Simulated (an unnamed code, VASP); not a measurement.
## Cross-check of SnS between VASP and the unnamed code

Aim: how closely do two programs agree when they are given the same cell, functional and k mesh? The cell is taken from a series of runs on this material, whose earlier steps may have relaxed, scaled, displaced or heated it; both programs get it as it stands.

Calculated with the unnamed code; plane waves, with VASP 6.6.1 beside it; LDA, PBE and PBEsol.

### 1. Starting point

The cell holds 4 atoms: 2 Sn and 2 S. Its edges and angles: a = 4.333 Å, b = 4.066 Å, c = 17.860 Å, α = 90.0°, β = 90.0°, γ = 90.0°. It derives from SnS. As first built, before any earlier steps moved the atoms or strained the cell (in the runner's words): one layer cut from layered SnS (space group Pnma). Vacuum lies along c.

### 2. The unnamed code: single point, LDA

The unnamed code runs on its default PAW (the set named soft_2) files.

A single point takes one fixed geometry, so differences don't come from the geometry; what else differs is listed under the comparison.

Input file input.yaml:

```yaml
crystal:
  lattice:
    - [4.333209989, 0.0, 0.0]
    - [0.0, 4.0664074437, 0.0]
    - [0.0, 0.0, 17.86]
  atoms:
    - { symbol: Sn, position: [0.0078833684, 0.0, 0.5799282411] }
    - { symbol: Sn, position: [0.5078833684, 0.5, 0.4200717589] }
    - { symbol: S, position: [0.0912166316, 0.0, 0.4361547751] }
    - { symbol: S, position: [0.5912166316, 0.5, 0.5638452249] }
kpoints:
  mp_grid: { grid: [6, 7, 1] }
scf:
  occupations: { method: fixed }
hamiltonian:
  xc: lda
  pseudopotentials: { kind: paw }
output:
  optics:
    e_range: [0, 15]
    de: 0.05
    sigma: 0.15
    nscf_kmesh: { grid: [12, 12, 1] }
    bands: { spectra_wanted_up_to: 15 }
```

Launch:

```sh
$ dft run input.yaml --threads 4 --pin off --max-ram 8192MiB --backend cpu --events-out ev --progress --plain --runs-dir out
```

Numbers of over 12 decimals in the logs are rounded to 6 here.

The program printed:

```text
Engine: dft, aarch64-unknown-linux-gnu
Pseudopotentials: kind: paw
Pseudopotential: Sn, paw, valence charge 14, recommended cutoff 420 eV (normal), Sn.paw
Pseudopotential: S, paw, valence charge 6, recommended cutoff 420 eV (normal), S.paw
Functional definition: SPW92
  exchange = slater_x
  correlation = pw_c
Crystal: 4 atoms, lattice volume = 314.704 Å³
Basis set: ecut = 420 eV, 6141 PW (Γ)
Bands: 24, of which v1, the nominal top of the filled ones, is band 20 counted from 1 (19 counted from 0)
Symmetry: 4 space group operations
Space group: Pmn21 (ITA 31), of the structure as read, at distance tolerance 6.8e-5 Å
k-points: 16 of 42 (time reversal used)
Non-local potential: Sn, projectors of the file, l = 0: 2, l = 1: 2, l = 2: 2, l = 3: 2
Non-local potential: S, projectors of the file, l = 0: 2, l = 1: 2, l = 2: 2
PAW form: soft (Blöchl's): semilocal exchange-correlation on the pseudo side does not see the compensation charge
PAW frozen core: Sn, regenerated for the run's functional, and the local potential with it (the file was generated under x = pbe(κ = 0.804, μ = 0.219515), c = pbe(β = 0.066725))
PAW frozen core: S, regenerated for the run's functional, and the local potential with it (the file was generated under x = pbe(κ = 0.804, μ = 0.219515), c = pbe(β = 0.066725))
PAW one-centre angular grid: Sn, 590 points (default); XC on 64 Gauss nodes
PAW one-centre angular grid: S, 110 points (default); XC on 64 Gauss nodes
Initial density: superposition of atomic densities (neutral atoms: chi_scale 0, normalization atom), corrected by the library's trained network
Initial wavefunctions: pseudopotential atomic-orbital guess
Functional: x = slater, c = lda
SCF iter   1: F=—  HF=-13499.442512 eV  |F-HF|=—  |Δ(HF+E_count)|=         —  Δρ=3.93e-3  dr2=6.37e-2  ethr=1.77e-3  ⟨swp⟩=5.2  Hψ=1577  notcnv=0  defer=27
preconditioner: auto → Resta (q_TF=auto, 1.935 Å⁻¹)  ε∞=1.7  [insulator: Δε(μ)=1.438 eV  Ē_g=15.830 eV  n_scr=38 (ndim 8)  ℏωp=13.2 eV  f_vac=0.622  ε∞_Penn≈1.7  vacuum switching on, ρ_ref=1.8e-2 e/Å³]
SCF iter   2: F=—  HF=-13499.424966 eV  |F-HF|=—  |Δ(HF+E_count)|=   1.75e-2  Δρ=1.73e-3  dr2=8.35e-3  ethr=1.59e-4  ⟨swp⟩=2.4  Hψ=648  notcnv=0  defer=32
SCF iter   3: F=—  HF=-13499.422830 eV  |F-HF|=—  |Δ(HF+E_count)|=   2.14e-3  Δρ=6.59e-4  dr2=1.38e-3  ethr=2.09e-5  ⟨swp⟩=4.0  Hψ=764  notcnv=0  defer=32
SCF iter   4: F=—  HF=-13499.422572 eV  |F-HF|=—  |Δ(HF+E_count)|=   2.58e-4  Δρ=1.34e-4  dr2=5.70e-5  ethr=3.45e-6  ⟨swp⟩=3.0  Hψ=736  notcnv=0  defer=32
SCF iter   5: F=—  HF=-13499.422574 eV  |F-HF|=—  |Δ(HF+E_count)|=   1.57e-6  Δρ=3.80e-5  dr2=6.55e-6  ethr=1.42e-7  ⟨swp⟩=3.0  Hψ=725  notcnv=0  defer=30
SCF iter   6: F=—  HF=-13499.422573 eV  |F-HF|=—  |Δ(HF+E_count)|=   1.11e-6  Δρ=1.04e-5  dr2=3.77e-7  ethr=1.64e-8  ⟨swp⟩=3.0  Hψ=704  notcnv=0  defer=10
SCF iter   7: F=—  HF=-13499.422592 eV  |F-HF|=—  |Δ(HF+E_count)|=   1.92e-5  Δρ=3.69e-6  dr2=5.63e-8  ethr=9.43e-10  ⟨swp⟩=2.0  Hψ=640  notcnv=0  defer=4
SCF iter   8: F=—  HF=-13499.422592 eV  |F-HF|=—  |Δ(HF+E_count)|=   7.88e-9  Δρ=6.66e-7  dr2=1.27e-9  ethr=1.41e-10  ⟨swp⟩=2.1  Hψ=642  notcnv=0  defer=4
SCF iter   9: F=—  HF=-13499.422592 eV  |F-HF|=—  |Δ(HF+E_count)|=  3.62e-10  Δρ=1.65e-7  dr2=9.90e-11  ethr=3.18e-12  ⟨swp⟩=2.0  Hψ=704  notcnv=0  defer=4
SCF iter  10: F=-13499.422592 eV  HF=-13499.422592 eV  |F-HF|=3.64e-12  |Δ(HF+E_count)|=  1.82e-12  Δρ=2.86e-8  dr2=2.98e-12  ethr=1.00e-12  ⟨swp⟩=6.6  Hψ=1774  notcnv=0
SCF 1 converged in 10 iterations: F = -13499.422592 eV  dr2 = 2.98e-12
  greatest PAW one-centre occupation: 0.993 electrons in one spin orbital (limit 2), on the Sn atom at site 0 (counted from 0), in its partial waves of l = 2
NSCF: frozen V_eff on 49 k-points
NSCF: frozen V_eff on 1 k-points
[...]
output.optics: what the bands over the 88 summed would add to eps1, eps2 and the energy-loss function is held between a lower and an upper bound (7 Lanczos steps). eps1, eps2 and their loss function (loss_summed_bands) are given on every row as the summed bands alone make them. Along an axis, on a row where the two bounds hold the loss function to about 1 % of the greater of itself and 0.5 % of |1/eps|, its cell (loss_completed) is given, with the completed eps1 and eps2 that it is formed of (a cell that is left empty reads nan in the table and null in the record). The two bounds hold it so along every axis on all 301 rows up to 15.000 eV. [rest of the remark cut]
SCF converged after 10 iterations
Free energy (F): -13499.422592 eV
Harris-Foulkes:  -13499.422592 eV  (|F-HF|=3.64e-12)
Internal energy: -13499.422592 eV  (E = F + TS)
E sigma→0 (E₀):  -13499.422592 eV
Fermi energy:    -1.155426 eV
--- Per-component energies (eV) ---
  E_band       = -556.573210
  E_kinetic    = 584.001119
  E_local      = -15012.216437  (includes V_loc(G=0)·N_el)
  E_nonlocal   = 2.225012
  E_hartree    = 7475.809585
  E_xc         = -949.691291
  E_vxc        = -370.972155  (∫ρ·V_xc dr)
  E_paw        = -9121.202145  (= ΣΔE_a)
  E_vpaw       = -711.229862  (= ΣTr[D̂ρ^β])
  E_aug_tail   = 0.000002  (compensation charges beyond the density's cutoff)
  E_ewald      = 3520.495370
  E_core_change = 1.156192  (= ΣΔE_core)
  E_smearing   = -0.000000  (= −TS)
  E_closure    = 0.000000  (closes the sum)
  Σ components = -13499.422592   (vs F -13499.422592, Δ=0.00e0)
--- Band table (eV; the first three rows and the last of 16) ---
  k-point 0: bands = [... 16 lower, -3.9543, -2.6851, -2.6831, -1.1711, 0.6277, 2.2575, 2.7796, 3.0324]
  k-point 1: bands = [... 16 lower, -3.8018, -2.6906, -2.2983, -1.2826, 0.7871, 2.2297, 2.6008, 2.6923]
  k-point 2: bands = [... 16 lower, -3.3930, -2.6028, -1.6740, -1.6030, 0.9197, 1.2611, 1.9683, 2.2858]
  k-point 15: bands = [... 16 lower, -4.0649, -4.0649, -2.4724, -2.4724, 2.4507, 2.4507, 3.3363, 3.3363]
```

It took 84 s on 4 threads of Arm Neoverse V2, shared host; peak memory 1.7 GiB.

Reading the cycles: dr2 is the Hartree energy of the density residual (eV), the measure of convergence; HF is the Harris–Foulkes estimate of the energy, which meets the free energy F at convergence.

### 3. VASP: single point, LDA

The same cell, functional (in two slightly different forms) and mesh now go to VASP, with its own data sets.

Lines of VASP's logs that name or quote its potential files are left out.

Input file INCAR:

```
SYSTEM = SnS
PREC = Accurate
ENCUT = 400
EDIFF = 1E-06
NELM = 120
ISMEAR = 0
SIGMA = 0.01
LREAL = .FALSE.
ALGO = Normal
GGA = PW92
NBANDS = 26
LORBIT = 11
LWAVE = .FALSE.
LCHARG = .FALSE.
ISIF = 2
LASPH = .TRUE.
GGA_COMPAT = .FALSE.
EFERMI = MIDGAP
KPAR = 2
```

Input file POSCAR:

```
SnS
1.0
    4.3332099890      0.0000000000      0.0000000000
    0.0000000000      4.0664074437      0.0000000000
    0.0000000000      0.0000000000     17.8600000000
Sn S
2 2
Direct
    0.0078833684      0.0000000000      0.5799282411
    0.5078833684      0.5000000000      0.4200717589
    0.0912166316      0.0000000000      0.4361547751
    0.5912166316      0.5000000000      0.5638452249
```

Input file KPOINTS:

```
Automatic mesh
0
Gamma
6 7 1
0 0 0
```

Potentials, in the order of the species: Sn_d and S (LDA family, release 64).

Launch:

```sh
$ mpirun -np 2 vasp_std
```

The program printed:

```text
[banner, memory and clock lines left out]
running    2 mpi-ranks, on    1 nodes
 distrk:  each k-point on    1 cores,    2 groups
 distr:  one band on    1 cores,    1 groups

 POSCAR found type information on POSCAR SnS
 POSCAR found :  2 types and       4 ions
|                                                                             |
|               ----> ADVICE to this user running VASP <----                  |
|                                                                             |
|     You enforced a specific xc type in the INCAR file but a different       |
|     [... a line on the potential file left out ...]
|     I HOPE YOU KNOW WHAT YOU ARE DOING!                                     |
|                                                                             |

 LDA part: xc-table for (Slater(with rela. corr.)+PW92), standard interpolation
 POSCAR, INCAR and KPOINTS ok, starting setup
 FFT: planning ... GRIDC
 FFT: planning ... GRID_SOFT
 FFT: planning ... GRID
 WAVECAR not read
 entering main loop
       N       E                     dE             d eps       ncg     rms          rms(c)
DAV:   1     0.290655779744E+03    0.29066E+03   -0.16312E+04   944   0.115E+03
DAV:   2     0.159390959463E+02   -0.27472E+03   -0.27039E+03   992   0.288E+02
DAV:   3    -0.190547053616E+02   -0.34994E+02   -0.34813E+02  1034   0.123E+02
DAV:   4    -0.204224442303E+02   -0.13677E+01   -0.13620E+01   986   0.282E+01
DAV:   5    -0.204718405467E+02   -0.49396E-01   -0.49361E-01  1148   0.516E+00    0.755E+00
DAV:   6    -0.196410703554E+02    0.83077E+00   -0.24143E+00  1118   0.808E+00    0.509E+00
DAV:   7    -0.196166760670E+02    0.24394E-01   -0.45005E-01  1060   0.280E+00    0.197E+00
DAV:   8    -0.196018059379E+02    0.14870E-01   -0.67351E-02  1106   0.153E+00    0.297E-01
DAV:   9    -0.195991458573E+02    0.26601E-02   -0.11883E-02  1070   0.591E-01    0.134E-01
DAV:  10    -0.195987699913E+02    0.37587E-03   -0.30350E-03   966   0.271E-01    0.563E-02
DAV:  11    -0.195989161081E+02   -0.14612E-03   -0.47004E-04  1164   0.989E-02    0.608E-02
DAV:  12    -0.195995272882E+02   -0.61118E-03   -0.39765E-04  1002   0.760E-02    0.492E-02
DAV:  13    -0.195998240712E+02   -0.29678E-03   -0.12428E-04   974   0.405E-02    0.249E-02
DAV:  14    -0.196000146086E+02   -0.19054E-03   -0.30431E-05   856   0.230E-02    0.113E-02
DAV:  15    -0.196000956598E+02   -0.81051E-04   -0.25539E-05   874   0.176E-02    0.530E-03
DAV:  16    -0.196002031520E+02   -0.10749E-03   -0.23826E-05   832   0.144E-02    0.687E-03
DAV:  17    -0.196002970232E+02   -0.93871E-04   -0.58479E-06   774   0.695E-03    0.531E-03
DAV:  18    -0.196003673827E+02   -0.70359E-04   -0.59810E-06   832   0.744E-03    0.142E-03
DAV:  19    -0.196003946345E+02   -0.27252E-04   -0.16487E-06   812   0.334E-03    0.155E-03
DAV:  20    -0.196004060582E+02   -0.11424E-04   -0.89910E-07   762   0.220E-03    0.265E-04
DAV:  21    -0.196004083984E+02   -0.23402E-05   -0.15266E-07   748   0.978E-04    0.215E-04
DAV:  22    -0.196004087612E+02   -0.36274E-06   -0.16533E-08   632   0.465E-04
   1 F= -.19600409E+02 E0= -.19600409E+02  d E =0.000000E+00
```

From OUTCAR (step 3):

```text
ion  position               nearest neighbor table
   1  0.008  0.000  0.580-   3 2.59   4 2.73   4 2.73   4 3.26   4 3.26
   2  0.508  0.500  0.420-   4 2.59   3 2.73   3 2.73   3 3.26   3 3.26
   3  0.091  0.000  0.436-   1 2.59   2 2.73   2 2.73   2 3.26   2 3.26
   4  0.591  0.500  0.564-   2 2.59   1 2.73   1 2.73   1 3.26   1 3.26

  LATTYP: Found a simple orthorhombic cell.
 ALAT       =     4.0664074437
 B/A-ratio  =     1.0656113656
 C/A-ratio  =     4.3920832448

 Subroutine GETGRP returns: Found  4 space group operations
 (whereof  2 operations were pure point group operations)

The static configuration has the point symmetry C_1h.
 The point group associated with its full space group is C_2v.

 Found     16 irreducible k-points:

   k-points           NKPTS =     16   k-points in BZ     NKDIM =     16   number of bands    NBANDS=     26

   dimension x,y,z NGX =    28 NGY =   28 NGZ =  120
   dimension x,y,z NGXF=    56 NGYF=   56 NGZF=  240

   ENCUT  =  400.0 eV  29.40 Ry    5.42 a.u.   7.07  6.63 29.13*2*pi/ulx,y,z

   NELECT =      40.0000    total number of electrons

 k-points in reciprocal lattice and weights: Automatic mesh
   0.00000000  0.00000000  0.00000000       0.024
   0.16666667  0.00000000  0.00000000       0.048
   0.33333333  0.00000000  0.00000000       0.048
   0.50000000  0.00000000  0.00000000       0.024
   0.00000000  0.14285714  0.00000000       0.048
   0.16666667  0.14285714  0.00000000       0.095
   0.33333333  0.14285714  0.00000000       0.095
   0.50000000  0.14285714  0.00000000       0.048
   0.00000000  0.28571429  0.00000000       0.048
[...]
0.33333333  0.42857143  0.00000000       0.095
   0.50000000  0.42857143  0.00000000       0.048

 average (electrostatic) potential at core
       1-107.8659       2-107.8659       3 -93.0275       4 -93.0275

 E-fermi :  -1.0118

 k-point     1 :       0.0000    0.0000    0.0000
  band No.  band energies     occupation
    ...
     16      -4.7279      2.00000
     17      -4.5809      2.00000
     18      -3.3107      2.00000
     19      -3.3051      2.00000
     20      -1.7822      2.00000
     21       0.0114      0.00000
     22       1.6359      0.00000
     23       2.1623      0.00000
     24       2.4191      0.00000
     25       2.8806      0.00000
    ...

 k-point     2 :       0.1667    0.0000    0.0000
  band No.  band energies     occupation
    ...
     16      -4.4172      2.00000
     17      -4.3550      2.00000
     18      -3.2457      2.00000
     19      -2.7025      2.00000
     20      -2.0005      2.00000
     21       0.2497      0.00000
     22       1.3021      0.00000
     23       1.7579      0.00000
     24       2.2317      0.00000
     25       2.5806      0.00000
    ...

 k-point     3 :       0.3333    0.0000    0.0000
  band No.  band energies     occupation
    ...
     16      -3.9778      2.00000
     17      -3.7450      2.00000
     18      -3.1937      2.00000
     19      -2.3877      2.00000
     20      -1.7635      2.00000
     21       0.0426      0.00000
     22       0.8765      0.00000
     23       1.2911      0.00000
     24       1.3911      0.00000
     25       2.2445      0.00000
    ...

  Total       -2.7230564     -2.7211768     -1.6943771      0.0000000      0.0000000      0.0000000
  in kB      -13.8632525    -13.8536837     -8.6261810      0.0000000      0.0000000      0.0000000
  external PRESSURE =     -12.1143724 kB  Pullay stress =       0.0000000 kB

  energy-cutoff  :      400.00
  volume of cell :      314.70
      direct lattice vectors                 reciprocal lattice vectors
     4.333209989  0.000000000  0.000000000     0.230775800  0.000000000  0.000000000
     0.000000000  4.066407444  0.000000000     0.000000000  0.245917315  0.000000000
     0.000000000  0.000000000 17.860000000     0.000000000  0.000000000  0.055991041

 POSITION                                       TOTAL-FORCE (eV/Angst)
 -----------------------------------------------------------------------------------
      0.03416      0.00000     10.35752        -0.092134      0.000000     -0.396300
      2.20077      2.03320      7.50248        -0.092134      0.000000      0.396300
      0.39526      0.00000      7.78972         0.092134      0.000000      0.226708
      2.56187      2.03320     10.07028         0.092134      0.000000     -0.226708
 -----------------------------------------------------------------------------------
    total drift:                               -0.000596     -0.000000     -0.000003

  FREE ENERGIE OF THE ION-ELECTRON SYSTEM (eV)
  ---------------------------------------------------
  free  energy   TOTEN  =       -19.6004087612 eV

  energy  without entropy=      -19.6004087612  energy(sigma->0) =      -19.60040876

 total charge
# of ion       s       p       d       tot
------------------------------------------
    1        1.369   0.733   9.992  12.094
    2        1.369   0.733   9.992  12.094
    3        1.352   2.321   0.000   3.673
    4        1.352   2.321   0.000   3.673
--------------------------------------------------
tot          5.442   6.108  19.984  31.534

[... 3 further parts left out ...]
```

### 4. Differences

Known differences besides the potentials themselves: fixed occupations in the unnamed code, narrow Gaussian smearing in VASP; the cutoff is 420 eV in the unnamed code and 400 eV in VASP; VASP's log shows a relativistic correction to its local exchange, the unnamed code's none. Total energies have different zeros and are not compared.

Both answers:

| quantity | unnamed code | VASP | difference |
| --- | --- | --- | --- |
| gap on the k mesh (eV) | 1.509 | 1.503 | +0.006 |

A gap on the mesh is an upper bound, since the band edges may lie between its points. Where the cell holds vacuum, a pressure given here is an average over it and none of the material.

### 5. The unnamed code: single point, PBE

A single point takes one fixed geometry, so differences don't come from the geometry; what else differs is listed under the comparison.

The cell is taken from a series of runs on this material, whose earlier steps may have relaxed, scaled, displaced or heated it; both programs get it as it stands.

input.yaml, as its differences from that of step 2:

```diff
@@ -15,3 +15,3 @@
 hamiltonian:
-  xc: lda
+  xc: pbe
   pseudopotentials: { kind: paw }
@@ -22,2 +22,3 @@
     sigma: 0.15
+    scissors: 1.5
     nscf_kmesh: { grid: [12, 12, 1] }
```

Launch:

```sh
$ dft run input.yaml --threads 4 --pin off --max-ram 8192MiB --backend cpu --events-out ev --progress --plain --runs-dir out
```

The program printed:

```text
[...]
Crystal: 4 atoms, lattice volume = 314.704 Å³
Basis set: ecut = 420 eV, 6141 PW (Γ)
Bands: 24, of which v1, the nominal top of the filled ones, is band 20 counted from 1 (19 counted from 0)
Symmetry: 4 space group operations
[...]
k-points: 16 of 42 (time reversal used)
[...]
Fermi energy:    -0.895134 eV
[...]
--- Band table (eV; the first three rows and the last of 16) ---
  k-point 0: bands = [... 16 lower, -3.7127, -2.4596, -2.4447, -0.9307, 0.9556, 2.6162, 3.0112, 3.3002]
  k-point 1: bands = [... 16 lower, -3.5456, -2.4654, -2.0435, -1.0378, 1.1174, 2.5786, 2.9494, 3.0074]
  k-point 2: bands = [... 16 lower, -3.1376, -2.3846, -1.4031, -1.3402, 1.2845, 1.5951, 2.3316, 2.6302]
  k-point 15: bands = [... 16 lower, -3.8014, -3.8014, -2.2134, -2.2134, 2.7817, 2.7817, 3.6747, 3.6747]
[key lines of the parts left out:]
SCF converged after 10 iterations
Free energy (F): -13854.198187 eV
```

It took 77 s on 4 threads of Arm Neoverse V2, shared host; peak memory 1.6 GiB.

### 6. VASP: single point, PBE

The same cell, functional and mesh now go to VASP, with its own data sets.

INCAR, as its differences from that of step 3:

```diff
@@ -9,3 +9,3 @@
 ALGO = Normal
-GGA = PW92
+GGA = PE
 NBANDS = 26
```

POSCAR is that of step 3.

KPOINTS is that of step 3.

PAW data sets: Sn_d and S (PBE family, release 64).

Launch:

```sh
$ mpirun -np 2 vasp_std
```

The program printed:

```text
[banner, memory and clock lines left out]
running    2 mpi-ranks, on    1 nodes
[...]
LDA part: xc-table for (Slater+PW92), standard interpolation
 POSCAR, INCAR and KPOINTS ok, starting setup
[...]
entering main loop
       N       E                     dE             d eps       ncg     rms          rms(c)
DAV:   1     0.290642316400E+03    0.29064E+03   -0.16313E+04   944   0.115E+03
DAV:   2     0.179404141788E+02   -0.27270E+03   -0.26814E+03   978   0.287E+02
DAV:   3    -0.170788246448E+02   -0.35019E+02   -0.34857E+02  1038   0.122E+02
DAV:   4    -0.183852367628E+02   -0.13064E+01   -0.13011E+01   986   0.275E+01
[...]
DAV:  20    -0.175515587666E+02   -0.71140E-05   -0.57932E-07   744   0.187E-03    0.654E-04
DAV:  21    -0.175515601732E+02   -0.14066E-05   -0.99158E-08   746   0.911E-04    0.352E-04
DAV:  22    -0.175515604245E+02   -0.25134E-06   -0.12922E-08   620   0.468E-04
   1 F= -.17551560E+02 E0= -.17551560E+02  d E =0.000000E+00
```

Parts of OUTCAR (step 6):

```text
  Total       -0.0611563     -0.0003138     -0.0396698      0.0000000      0.0000000      0.0000000
  in kB       -0.3113504     -0.0015974     -0.2019613      0.0000000      0.0000000      0.0000000
  external PRESSURE =      -0.1716364 kB  Pullay stress =       0.0000000 kB

 POSITION                                       TOTAL-FORCE (eV/Angst)
 -----------------------------------------------------------------------------------
      0.03416      0.00000     10.35752         0.004772      0.000000      0.000000
      2.20077      2.03320      7.50248         0.004772      0.000000     -0.000000
      0.39526      0.00000      7.78972        -0.004772      0.000000     -0.002237
      2.56187      2.03320     10.07028        -0.004772      0.000000      0.002237
 -----------------------------------------------------------------------------------
    total drift:                               -0.000597     -0.000000      0.000003

  FREE ENERGIE OF THE ION-ELECTRON SYSTEM (eV)
  ---------------------------------------------------
  free  energy   TOTEN  =       -17.5515604245 eV

  energy  without entropy=      -17.5515604245  energy(sigma->0) =      -17.55156042

[... 2 parts as in an earlier step ...]

[... 1 further part left out ...]
[key lines of the parts left out:]
E-fermi :  -0.7178
```

(Part 1 of 2 ends here.)

[Lines on the potential files, build, host, timing and source positions are cut from VASP's logs without a mark.]

[Logs are printed without paths, hosts, clocks, repeated set-up lines and the standing remarks that a program may print on its own settings, such as how far it seeks lower states.]

[Hosts, paths, dates, database ids (printed as entryN), source tags and the programs' standing remarks are cut or masked in the printed files.]

[VASP runs that did not converge can be left out without a line of their own.]
